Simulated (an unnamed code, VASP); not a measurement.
# TeAs in two plane-wave programs, part 2 of 2

Aim: how closely do two programs agree when they are given the same cell, functional and k mesh? The cell is taken from a series of runs on this material, whose earlier steps may have relaxed, scaled, displaced or heated it; both programs get it as it stands.

VASP 6.6.1 and the unnamed code.

So far: Starting point; the unnamed code: zone-centre phonons, PBEsol.

### Step 3. VASP: zone-centre phonons, PBEsol

Level of this step: PBEsol; plane waves and PAW (Te, As) (VASP).

The same cell, functional, mesh and smearing now go to VASP, with its own data sets.

Lines of VASP's logs that name or quote its potential files are left out.

Input file INCAR:

```
SYSTEM = TeAs
PREC = Accurate
ENCUT = 500
EDIFF = 1E-08
NELM = 120
ISMEAR = 1
SIGMA = 0.2
LREAL = .FALSE.
ALGO = Normal
GGA = PS
NBANDS = 11
LORBIT = 11
LWAVE = .FALSE.
LCHARG = .FALSE.
ISIF = 2
IBRION = 8
LASPH = .TRUE.
GGA_COMPAT = .FALSE.
KPAR = 2
```

Input file POSCAR:

```
TeAs
1.0
    0.0000000000      2.9238266088      2.9238266088
    2.9238266088      0.0000000000      2.9238266088
    2.9238266088      2.9238266088      0.0000000000
Te As
1 1
Direct
    0.5000000000      0.5000000000      0.5000000000
    0.0000000000      0.0000000000      0.0000000000
```

Input file KPOINTS:

```
Automatic mesh
0
Gamma
12 12 12
0 0 0
```

Potentials, in the order of the species: Te and As (PBE family, release 64).

Launch:

```bash
mpirun -np 2 vasp_std
```

Numbers of over 12 decimals in the logs are rounded to 6 here.

What it wrote:

```text
[banner, memory and clock lines left out]
running    2 mpi-ranks, on    1 nodes
 distrk:  each k-point on    1 cores,    2 groups
 distr:  one band on    1 cores,    1 groups

 POSCAR found type information on POSCAR TeAs
 POSCAR found :  2 types and       2 ions
|                                                                             |
|               ----> ADVICE to this user running VASP <----                  |
|                                                                             |
|     You enforced a specific xc type in the INCAR file but a different       |
|     [... a line on the potential file left out ...]
|     I HOPE YOU KNOW WHAT YOU ARE DOING!                                     |
|                                                                             |

 LDA part: xc-table for (Slater+PW92), standard interpolation
 POSCAR, INCAR and KPOINTS ok, starting setup
 FFT: planning ... GRIDC
 FFT: planning ... GRID_SOFT
 FFT: planning ... GRID
 WAVECAR not read
 entering main loop
       N       E                     dE             d eps       ncg     rms          rms(c)
DAV:   1     0.294934986788E+02    0.29493E+02   -0.42847E+03  1584   0.772E+02
DAV:   2    -0.696225995432E+01   -0.36456E+02   -0.34710E+02  2325   0.117E+02
DAV:   3    -0.850891960647E+01   -0.15467E+01   -0.15361E+01  1929   0.246E+01
DAV:   4    -0.852294857910E+01   -0.14029E-01   -0.14026E-01  1824   0.287E+00
DAV:   5    -0.852314999035E+01   -0.20141E-03   -0.20141E-03  1865   0.356E-01    0.863E+00
DAV:   6    -0.850043118341E+01    0.22719E-01   -0.87279E-02  1731   0.116E+00    0.520E+00
DAV:   7    -0.850008049524E+01    0.35069E-03   -0.22550E-02  1811   0.740E-01    0.995E-01
DAV:   8    -0.849951806112E+01    0.56243E-03   -0.48952E-03  1710   0.341E-01    0.189E-01
DAV:   9    -0.849953320051E+01   -0.15139E-04   -0.32928E-04  1839   0.130E-01    0.466E-02
DAV:  10    -0.849953263050E+01    0.57001E-06   -0.77016E-06  1832   0.204E-02    0.150E-02
DAV:  11    -0.849953240203E+01    0.22847E-06   -0.48860E-06  1758   0.101E-02    0.114E-02
DAV:  12    -0.849953254845E+01   -0.14642E-06   -0.93400E-07  1725   0.542E-03    0.299E-03
DAV:  13    -0.849953254457E+01    0.38800E-08   -0.87554E-08  1871   0.174E-03
   1 F= -.84995325E+01 E0= -.84994703E+01  d E =-.186740E-03
 Linear response reoptimize wavefunctions to high precision
DAV:   1    -0.849953255802E+01   -0.13455E-07   -0.31209E-09  1690   0.365E-04
DAV:   2    -0.849953255805E+01   -0.30695E-10   -0.10164E-10  1020   0.778E-05
 Linear response DOF=           2
 Linear response progress:
  Degree of freedom:   1/  2
       N       E                     dE             d eps       ncg     rms          rms(c)
RMM:   1    -0.434451267792E-01   -0.43445E-01    0.43229E-02  8058   0.111E+00
RMM:   2    -0.423690811756E-01    0.10760E-02   -0.20875E-03  5671   0.278E-01    0.781E-02
RMM:   3    -0.422498832996E-01    0.11920E-03   -0.55468E-05  5887   0.474E-02    0.551E-02
RMM:   4    -0.421162069544E-01    0.13368E-03   -0.88659E-06  5795   0.191E-02    0.499E-03
RMM:   5    -0.421245091866E-01   -0.83022E-05   -0.55156E-07  6031   0.370E-03    0.397E-03
RMM:   6    -0.421258913313E-01   -0.13821E-05   -0.22795E-07  6047   0.133E-03    0.539E-04
RMM:   7    -0.421262054122E-01   -0.31408E-06   -0.12316E-07  6115   0.246E-04    0.261E-04
RMM:   8    -0.421259960548E-01    0.20936E-06   -0.12200E-07  6115   0.133E-04    0.270E-05
RMM:   9    -0.421259388700E-01    0.57185E-07   -0.10726E-07  6369   0.329E-05    0.165E-05
RMM:  10    -0.421259027887E-01    0.36081E-07   -0.96899E-08  6004   0.220E-05    0.778E-06
RMM:  11    -0.421259016024E-01    0.11863E-08   -0.81058E-08  5080   0.180E-05    0.651E-07
 first order change of Fermi-energy  -0.14378E-03
 force on displaced ion       1 direction 1 :  -3.718   0.000   0.000
 Linear response progress:
  Degree of freedom:   2/  2
       N       E                     dE             d eps       ncg     rms          rms(c)
RMM:   1    -0.426891158591E-01   -0.42689E-01    0.44733E-02  7733   0.111E+00
RMM:   2    -0.409191936950E-01    0.17699E-02   -0.18175E-03  5710   0.245E-01    0.893E-02
RMM:   3    -0.408611923397E-01    0.58001E-04   -0.30061E-05  5931   0.370E-02    0.524E-02
RMM:   4    -0.408115767164E-01    0.49616E-04   -0.62833E-06  6078   0.176E-02    0.451E-03
RMM:   5    -0.408200395324E-01   -0.84628E-05   -0.39902E-07  6082   0.333E-03    0.976E-04
RMM:   6    -0.408213762855E-01   -0.13368E-05   -0.10989E-07  5951   0.622E-04    0.302E-04
RMM:   7    -0.408203921407E-01    0.98414E-06   -0.74566E-08  6191   0.233E-04    0.287E-05
RMM:   8    -0.408202764725E-01    0.11567E-06   -0.77983E-08  6364   0.456E-05    0.195E-05
RMM:   9    -0.408202799390E-01   -0.34665E-08   -0.77002E-08  6401   0.204E-05    0.334E-06
 first order change of Fermi-energy   0.28324E-03
 force on displaced ion       2 direction 1 :  -3.724   0.000   0.000
 Linear response finished
```

OUTCAR, selected parts (step 3):

```text
ion  position               nearest neighbor table
   1  0.500  0.500  0.500-   2 2.92   2 2.92   2 2.92   2 2.92   2 2.92   2 2.92
   2  0.000  0.000  0.000-   1 2.92   1 2.92   1 2.92   1 2.92   1 2.92   1 2.92

  LATTYP: Found a face centered cubic cell.
 ALAT       =     5.8476532176

 Subroutine GETGRP returns: Found 48 space group operations
 (whereof 48 operations were pure point group operations)

The static configuration has the point symmetry O_h .

 Found     72 irreducible k-points:

   k-points           NKPTS =     72   k-points in BZ     NKDIM =     72   number of bands    NBANDS=     11

   dimension x,y,z NGX =    30 NGY =   30 NGZ =   30
   dimension x,y,z NGXF=    60 NGYF=   60 NGZF=   60

   ENCUT  =  500.0 eV  36.75 Ry    6.06 a.u.   7.54  7.54  7.54*2*pi/ulx,y,z

   NELECT =      11.0000    total number of electrons

 k-points in reciprocal lattice and weights: Automatic mesh
   0.00000000  0.00000000  0.00000000       0.001
   0.08333333  0.00000000  0.00000000       0.005
   0.16666667  0.00000000  0.00000000       0.005
   0.25000000  0.00000000  0.00000000       0.005
   0.33333333  0.00000000  0.00000000       0.005
   0.41666667  0.00000000  0.00000000       0.005
   0.50000000  0.00000000  0.00000000       0.002
   0.08333333  0.08333333  0.00000000       0.003
   0.16666667  0.08333333  0.00000000       0.014
[...]
-0.33333333  0.50000000  0.16666667       0.007
  -0.25000000  0.50000000  0.25000000       0.003

 average (electrostatic) potential at core
       1 -88.1755       2 -48.1438

  Total        0.0341911      0.0341911      0.0341911      0.0000000      0.0000000      0.0000000
  in kB        1.0958180      1.0958180      1.0958180      0.0000000      0.0000000      0.0000000
  external PRESSURE =       1.0958180 kB  Pullay stress =       0.0000000 kB

  energy-cutoff  :      500.00
  volume of cell :       49.99
      direct lattice vectors                 reciprocal lattice vectors
     0.000000000  2.923826609  2.923826609    -0.171008773  0.171008773  0.171008773
     2.923826609  0.000000000  2.923826609     0.171008773 -0.171008773  0.171008773
     2.923826609  2.923826609  0.000000000     0.171008773  0.171008773 -0.171008773

 POSITION                                       TOTAL-FORCE (eV/Angst)
 -----------------------------------------------------------------------------------
      2.92383      2.92383      2.92383         0.000000     -0.000000      0.000000
      0.00000      0.00000      0.00000        -0.000000      0.000000     -0.000000
 -----------------------------------------------------------------------------------
    total drift:                               -0.000000     -0.000000      0.000000

 Eigenvectors and eigenvalues of the dynamical matrix
 ----------------------------------------------------

   1 f  =    4.389658 THz    27.581035 2PiTHz  146.423234 cm-1    18.154159 meV
             X         Y         Z           dx          dy          dz
      2.923827  2.923827  2.923827    -0.607908    0.000000    0.000000
      0.000000  0.000000  0.000000     0.794008    0.000000    0.000000

   2 f  =    4.389658 THz    27.581035 2PiTHz  146.423234 cm-1    18.154159 meV
             X         Y         Z           dx          dy          dz
      2.923827  2.923827  2.923827     0.000000    0.607908    0.000000
      0.000000  0.000000  0.000000     0.000000   -0.794008    0.000000

   3 f  =    4.389658 THz    27.581035 2PiTHz  146.423234 cm-1    18.154159 meV
             X         Y         Z           dx          dy          dz
      2.923827  2.923827  2.923827     0.000000    0.000000   -0.607908
      0.000000  0.000000  0.000000     0.000000    0.000000    0.794008

   4 f/i=    0.001786 THz     0.011224 2PiTHz    0.059588 cm-1     0.007388 meV
             X         Y         Z           dx          dy          dz
      2.923827  2.923827  2.923827     0.000000   -0.794008    0.000000
      0.000000  0.000000  0.000000     0.000000   -0.607908    0.000000

   5 f/i=    0.001786 THz     0.011224 2PiTHz    0.059588 cm-1     0.007388 meV
             X         Y         Z           dx          dy          dz
      2.923827  2.923827  2.923827     0.000000    0.000000    0.794008
      0.000000  0.000000  0.000000     0.000000    0.000000    0.607908

   6 f/i=    0.001786 THz     0.011224 2PiTHz    0.059588 cm-1     0.007388 meV
             X         Y         Z           dx          dy          dz
      2.923827  2.923827  2.923827    -0.794008    0.000000    0.000000
      0.000000  0.000000  0.000000    -0.607908    0.000000    0.000000

 ELASTIC MODULI CONTR FROM IONIC RELAXATION (kBar)
 Direction    XX          YY          ZZ          XY          YZ          ZX
 --------------------------------------------------------------------------------
 XX           0.0000      0.0000      0.0000      0.0000      0.0000      0.0000
 YY           0.0000      0.0000      0.0000      0.0000      0.0000      0.0000
 ZZ           0.0000      0.0000      0.0000      0.0000      0.0000      0.0000
 XY           0.0000      0.0000      0.0000      0.0000      0.0000      0.0000
 YZ           0.0000      0.0000      0.0000      0.0000      0.0000      0.0000
 ZX           0.0000      0.0000      0.0000      0.0000      0.0000      0.0000
 --------------------------------------------------------------------------------
```

### Step 4. Side by side

Known differences besides the potentials themselves: VASP's run holds the zone centre alone; the data sets hold 31 valence electrons in the unnamed code (on its PAW soft_1 files) and 11 in VASP; the cutoff is 420 eV in the unnamed code and 500 eV in VASP; the unnamed code makes its cores anew for this functional, VASP keeps those of its PBE data sets. Total energies have different zeros and are not compared.

Compared:

| quantity | unnamed code | VASP | difference |
| --- | --- | --- | --- |
| optical mode 1 to 3 (cm⁻¹) | 144.6 | 146.4 | -1.22 % |

Modes are paired by rising frequency, not by their patterns, so a pair may set unlike modes beside each other; they are those without the splitting of longitudinal modes.

### Step 5. Results

```json
{"r.m.s. difference of the optical zone-centre modes, each program's sorted by frequency (zone-centre phonons, PBEsol)": "1.8 cm⁻¹", "difference in optical mode 1 to 3 (zone-centre phonons, PBEsol)": "-1.2 %"}
```

In words: The r.m.s. difference of the optical zone-centre modes, each program's sorted by frequency is 1.8 cm⁻¹ (zone-centre phonons, PBEsol). The data sets hold unlike numbers of valence electrons (31 in the unnamed code and 11 in VASP), so part of the differences may come from the potentials. Among the rows given in per cent, the largest difference of the zone-centre phonons, PBEsol pair is in optical mode 1 to 3, -1.2 %. Such differences can come from data sets, numerical settings and the points named under the comparisons, not from the functional's error against experiment.

[Lines on the potential files, build, host, timing and source positions are cut from VASP's logs without a mark.]

[Logs are printed without paths, hosts, clocks, repeated set-up lines and the standing remarks that a program may print on its own settings, such as how far it seeks lower states.]

[Hosts, paths, dates, database ids (printed as entryN), source tags and the programs' standing remarks are cut or masked in the printed files.]

[VASP runs that did not converge can be left out without a line of their own.]
